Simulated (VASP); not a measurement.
# HgPt (P4/mmm) in VASP: further runs, part 2 of 2

VASP 6.6.1.

## (3) Single point, r2SCAN (strain -0.030 along x and y, -0.015 along z)

Input file POSCAR:

```
HgPt
1.0
    2.8818700000      0.0000000000      0.0000000000
    0.0000000000      2.8818700000      0.0000000000
    0.0000000000      0.0000000000      3.7676250000
Hg Pt
1 1
Direct
    0.0000000000      0.0000000000      0.0000000000
    0.5000000000      0.5000000000      0.5000000000
```

Input file INCAR.step1:

```
SYSTEM = HgPt
PREC = Accurate ; ENCUT = 520
ISMEAR = 0 ; SIGMA = 0.15
LREAL = .FALSE. ; LASPH = .TRUE.
NELM = 80 ; NBANDS = 18
GGA = PE ; ALGO = Normal
EDIFF = 1E-4 ; LWAVE = .TRUE.
LCHARG = .FALSE.
```

Input file INCAR.step2:

```
SYSTEM = HgPt
PREC = Accurate ; ENCUT = 520
EDIFF = 1E-6 ; ISMEAR = 0
SIGMA = 0.15 ; LREAL = .FALSE.
LASPH = .TRUE. ; NELM = 80
ALGO = Normal ; ISIF = 2
LWAVE = .FALSE. ; LCHARG = .TRUE.
METAGGA = R2SCAN ; LMIXTAU = .TRUE.
LELF = .TRUE. ; LVHAR = .TRUE.
NBANDS = 18 ; ISTART = 1
```

Input file KPOINTS:

```
regular mesh
0
G
  16 16 12
  0 0 0
```

Potentials or basis: VASP PAW PBE potentials, release 64 (Hg, Pt).

Started as:

```console
> cat potpaw_PBE.64/Hg/POTCAR potpaw_PBE.64/Pt/POTCAR > POTCAR
> cp INCAR.step1 INCAR
> mpirun -np 1 vasp_std > vasp.out
> cp INCAR.step2 INCAR
> mpirun -np 1 vasp_std > vasp.out
```

OUTCAR:

```text
SYSTEM = HgPt
   PREC = Accurate
   ENCUT = 520
   EDIFF = 1E-6
   ISMEAR = 0
   LREAL = .FALSE.
   LASPH = .TRUE.
   NELM = 80
   ISIF = 2
   METAGGA = R2SCAN
   ISTART = 1

 ion  position               nearest neighbor table
   1  0.000  0.000  0.000-   2 2.78   2 2.78   2 2.78   2 2.78   2 2.78   2 2.78   2 2.78   2 2.78

   2  0.500  0.500  0.500-   1 2.78   1 2.78   1 2.78   1 2.78   1 2.78   1 2.78   1 2.78   1 2.78

  LATTYP: Found a simple tetragonal cell.
 ALAT       =     2.8818700000
 C/A-ratio  =     1.3073542526

  Lattice vectors:

 A1 = (   2.8818700000,   0.0000000000,   0.0000000000)
 A2 = (   0.0000000000,   2.8818700000,   0.0000000000)
 A3 = (   0.0000000000,   0.0000000000,   3.7676250000)

Analysis of symmetry for initial positions (statically):
=====================================================================
 Subroutine PRICEL returns:
 Original cell was already a primitive cell.

 Routine SETGRP: Setting up the symmetry group for a
 simple tetragonal supercell.

 Subroutine GETGRP returns: Found 16 space group operations
 (whereof 16 operations were pure point group operations)
 out of a pool of 16 trial point group operations.

The static configuration has the point symmetry D_4h.
[... 161 lines left out ...]

 E-fermi :   8.5346     XC(G=0): -14.2946

 val. band max:        8.5299708579   @ k =   0.1875   0.1250   0.3333
 cond. band min:       8.5356943393   @ k =   0.4375   0.1250   0.5000
 fundamental gap:      0.0057234814
 Fermi energy:         8.5345605981

 k-point     1 :       0.0000    0.0000    0.0000
  band No.  band energies     occupation
      1      -3.3486      2.00000
      2      -1.4254      2.00000
      3      -1.1992      2.00000
      4       0.6497      2.00000
      5       0.6497      2.00000
      6       1.4467      2.00000
[... 481 lines left out ...]
      5       0.6577      2.00000
      6       2.5271      2.00000
[... 10 lines left out ...]
     17      22.5528      0.00000
     18      23.6701      0.00000

 [... further k-points ...]

------------------------ aborting loop because EDIFF is reached ----------------------------------------

  FORCE on cell =-STRESS in cart. coord.  units (eV):
  Direction    XX          YY          ZZ          XY          YZ          ZX
  --------------------------------------------------------------------------------------
  -------------------------------------------------------------------------------------
  Total        5.7258453      5.7258453      5.8268487      0.0000000      0.0000000      0.0000000
  in kB      293.1796035    293.1796035    298.3512652      0.0000000      0.0000000      0.0000000
  external PRESSURE =     294.9034908 kB  Pullay stress =       0.0000000 kB

 VOLUME and BASIS-vectors are now :
 -----------------------------------------------------------------------------
  energy-cutoff  :      520.00
  volume of cell :       31.29
      direct lattice vectors                 reciprocal lattice vectors
     2.881870000  0.000000000  0.000000000     0.346996915  0.000000000  0.000000000
     0.000000000  2.881870000  0.000000000     0.000000000  0.346996915  0.000000000
     0.000000000  0.000000000  3.767625000     0.000000000  0.000000000  0.265419196

 POSITION                                       TOTAL-FORCE (eV/Angst)
 -----------------------------------------------------------------------------------
      0.00000      0.00000      0.00000         0.000000      0.000000      0.000000
      1.44094      1.44094      1.88381         0.000000      0.000000      0.000000
 -----------------------------------------------------------------------------------
    total drift:                                0.000000      0.000000     -0.000000

  FREE ENERGIE OF THE ION-ELECTRON SYSTEM (eV)
  ---------------------------------------------------
  free  energy   TOTEN  =      -100.4796965416 eV

  energy  without entropy=     -100.4738936297  energy(sigma->0) =     -100.47679509
```

It took 2.4 min on 1 thread of Intel Xeon 6975P-C (Granite Rapids), shared host; peak memory 0.3 GiB.

Results:

```yaml
Free_energy: -100.4797 eV
Pressure: 29.5 GPa
Band_gap_on_the_k_mesh: zero (bands 11 and 12 overlap by 4.48 eV)
```

Stress tensor (GPa, compression positive):
```
29.32  0.00  0.00
 0.00 29.32  0.00
 0.00  0.00 29.84
```

Levels at points of the mesh, in eV from the Fermi level:
| k point | band 9 | band 10 | band 11 | band 12 | band 13 | band 14 |
| --- | --- | --- | --- | --- | --- | --- |
| (0.00, 0.00, 0.00) | -1.37 | -1.37 | -1.10 | 1.32 | 7.61 | 9.26 |
| (0.50, 0.00, 0.00) | -3.70 | -2.90 | -2.06 | 1.02 | 9.49 | 10.83 |
| (0.50, 0.50, 0.00) | -1.70 | -0.30 | -0.30 | 0.04 | 4.92 | 6.31 |
| (0.00, 0.00, 0.50) | -2.97 | -2.64 | -2.64 | -1.30 | 15.10 | 15.10 |
| (0.50, 0.00, 0.50) | -1.88 | -1.53 | -1.38 | -1.27 | 3.18 | 3.75 |
| (0.50, 0.50, 0.50) | -2.11 | 0.05 | 2.23 | 6.07 | 6.49 | 6.49 |

Caveat: the cell differs from its parent crystal (strain -0.030 along x and y, -0.015 along z); the cell stands under pressure; the PAW data sets were made with another functional, which shifts forces and pressure a little; spin-orbit coupling is left out, which moves the levels of the heavy elements.

## (4) Single point, r2SCAN (strain -0.030 along x and y, +0.000 along z)

Changes to POSCAR since step 3:

```diff
@@ -4,3 +4,3 @@
     0.0000000000      2.8818700000      0.0000000000
-    0.0000000000      0.0000000000      3.7676250000
+    0.0000000000      0.0000000000      3.8250000000
 Hg Pt
```

Input file INCAR.step1:

```
SYSTEM = HgPt
ALGO = Normal ; EDIFF = 1E-4
ENCUT = 520 ; GGA = PE
ISMEAR = 0 ; LASPH = .TRUE.
LCHARG = .FALSE. ; LREAL = .FALSE.
LWAVE = .TRUE. ; NBANDS = 18
NELM = 100 ; PREC = Accurate
SIGMA = 0.15
```

Input file INCAR.step2:

```
SYSTEM = HgPt
ALGO = Normal ; EDIFF = 1E-6
ENCUT = 520 ; ISIF = 2
ISMEAR = 0 ; ISTART = 1
LASPH = .TRUE. ; LCHARG = .FALSE.
LMIXTAU = .TRUE. ; LREAL = .FALSE.
LWAVE = .FALSE. ; METAGGA = R2SCAN
NBANDS = 18 ; NELM = 100
PREC = Accurate ; SIGMA = 0.15
```

Input file KPOINTS:

```
k-points
0
G
  16 16 12
  0 0 0
```

Started as:

```console
> cat potpaw_PBE.64/Hg/POTCAR potpaw_PBE.64/Pt/POTCAR > POTCAR
> cp INCAR.step1 INCAR
> mpirun -np 1 vasp_std > vasp.out
> cp INCAR.step2 INCAR
> mpirun -np 1 vasp_std > vasp.out
```

Run time: 2.4 min. Hardware: 1 thread of Intel Xeon 6975P-C (Granite Rapids), shared host; peak memory 0.3 GiB.

Results (log left out):

* Free energy: -100.5606 eV
* Pressure: 24.8 GPa
* Band gap on the k mesh: zero (bands 11 and 12 overlap by 4.45 eV)

Stress tensor (GPa, compression positive):
```
25.04  0.00  0.00
 0.00 25.04  0.00
 0.00  0.00 24.42
```

Levels at points of the mesh, in eV from the Fermi level:
| k point | band 9 | band 10 | band 11 | band 12 | band 13 | band 14 |
| --- | --- | --- | --- | --- | --- | --- |
| (0.00, 0.00, 0.00) | -1.33 | -1.33 | -1.02 | 1.16 | 7.22 | 9.43 |
| (0.50, 0.00, 0.00) | -3.58 | -2.76 | -1.95 | 1.12 | 9.22 | 10.51 |
| (0.50, 0.50, 0.00) | -1.63 | -0.13 | -0.13 | 0.14 | 4.86 | 6.37 |
| (0.00, 0.00, 0.50) | -2.97 | -2.50 | -2.50 | -1.19 | 15.00 | 15.00 |
| (0.50, 0.00, 0.50) | -1.85 | -1.41 | -1.33 | -1.23 | 3.06 | 3.73 |
| (0.50, 0.50, 0.50) | -2.08 | 0.15 | 2.30 | 6.14 | 6.45 | 6.45 |

Caveat: the cell differs from its parent crystal (strain -0.030 along x and y, +0.000 along z); the cell stands under pressure; the PAW data sets were made with another functional, which shifts forces and pressure a little; spin-orbit coupling is left out, which moves the levels of the heavy elements.

## (5) Single point, r2SCAN (strain -0.015 along x and y, -0.030 along z)

Input file POSCAR:

```
HgPt
1.0
    2.9264350000      0.0000000000      0.0000000000
    0.0000000000      2.9264350000      0.0000000000
    0.0000000000      0.0000000000      3.7102500000
Hg Pt
1 1
Direct
    0.0000000000      0.0000000000      0.0000000000
    0.5000000000      0.5000000000      0.5000000000
```

Input file INCAR.step1:

```
SYSTEM = HgPt
PREC = Accurate
ENCUT = 520
ISMEAR = 0
SIGMA = 0.15
LREAL = .False.
LASPH = .True.
NELM = 100
NBANDS = 18
GGA = PE
ALGO = Normal
EDIFF = 1E-4
LWAVE = .True.
LCHARG = .False.
```

Input file INCAR.step2:

```
SYSTEM = HgPt
PREC = Accurate
ENCUT = 520
EDIFF = 1E-6
ISMEAR = 0
SIGMA = 0.15
LREAL = .False.
LASPH = .True.
NELM = 100
ALGO = Normal
ISIF = 2
LWAVE = .False.
LCHARG = .False.
METAGGA = R2SCAN
LMIXTAU = .True.
NBANDS = 18
ISTART = 1
```

Input file KPOINTS:

```
Automatic mesh
0
Gamma
  16 16 12
  0 0 0
```

Started as:

```console
> cat potpaw_PBE.64/Hg/POTCAR potpaw_PBE.64/Pt/POTCAR > POTCAR
> cp INCAR.step1 INCAR
> mpirun -np 1 vasp_std > vasp.out
> cp INCAR.step2 INCAR
> mpirun -np 1 vasp_std > vasp.out
```

Run time: 2.7 min. Hardware: 1 thread of Intel Xeon 6975P-C (Granite Rapids), shared host; peak memory 0.3 GiB.

The run converged. Its results:

```
Free energy            : -100.5558 eV
Pressure               : 24.9 GPa
Band gap on the k mesh : zero (bands 11 and 12 overlap by 4.38 eV)
```

Stress tensor (GPa, compression positive):
```
24.07  0.00  0.00
 0.00 24.07  0.00
 0.00  0.00 26.63
```

Levels at points of the mesh, in eV from the Fermi level:
```tsv
k point	band 9	band 10	band 11	band 12	band 13	band 14
(0.00, 0.00, 0.00)	-1.43	-1.43	-1.23	1.76	7.91	8.80
(0.50, 0.00, 0.00)	-3.90	-2.96	-2.13	0.75	9.79	11.11
(0.50, 0.50, 0.00)	-1.75	-0.45	-0.45	-0.19	4.64	5.82
(0.00, 0.00, 0.50)	-2.74	-2.74	-2.74	-1.46	14.83	14.83
(0.50, 0.00, 0.50)	-1.87	-1.53	-1.42	-1.32	3.15	3.53
(0.50, 0.50, 0.50)	-2.02	-0.18	1.91	5.61	6.38	6.38
```

Caveat: the cell differs from its parent crystal (strain -0.015 along x and y, -0.030 along z); the cell stands under pressure; the PAW data sets were made with another functional, which shifts forces and pressure a little; spin-orbit coupling is left out, which moves the levels of the heavy elements.

## (6) The runs side by side

| cell | gap on the mesh (eV) | pressure (GPa) |
| --- | --- | --- |
| a = 2.882, b = 2.882, c = 3.710 Å, 2 atoms | none | 34.6 |
| a = 2.882, b = 2.882, c = 3.768 Å, 2 atoms | none | 29.5 |
| a = 2.882, b = 2.882, c = 3.825 Å, 2 atoms | none | 24.8 |
| a = 2.926, b = 2.926, c = 3.710 Å, 2 atoms | none | 24.9 |

Alike in all rows: task single point; level r2SCAN; potentials or basis VASP PAW PBE potentials, release 64 (Hg, Pt); no spin polarisation; k mesh 16 × 16 × 12; cutoff (eV) 520; smearing gaussian 0.15 eV.

Caveats: the cell stands under pressure; the PAW data sets were made with another functional, which shifts forces and pressure a little; spin-orbit coupling is left out, which moves the levels of the heavy elements.

Absolute energies hang on the potentials; compare differences alone.

The gap in the log of VASP goes by the Fermi energy; the results here count the filled bands.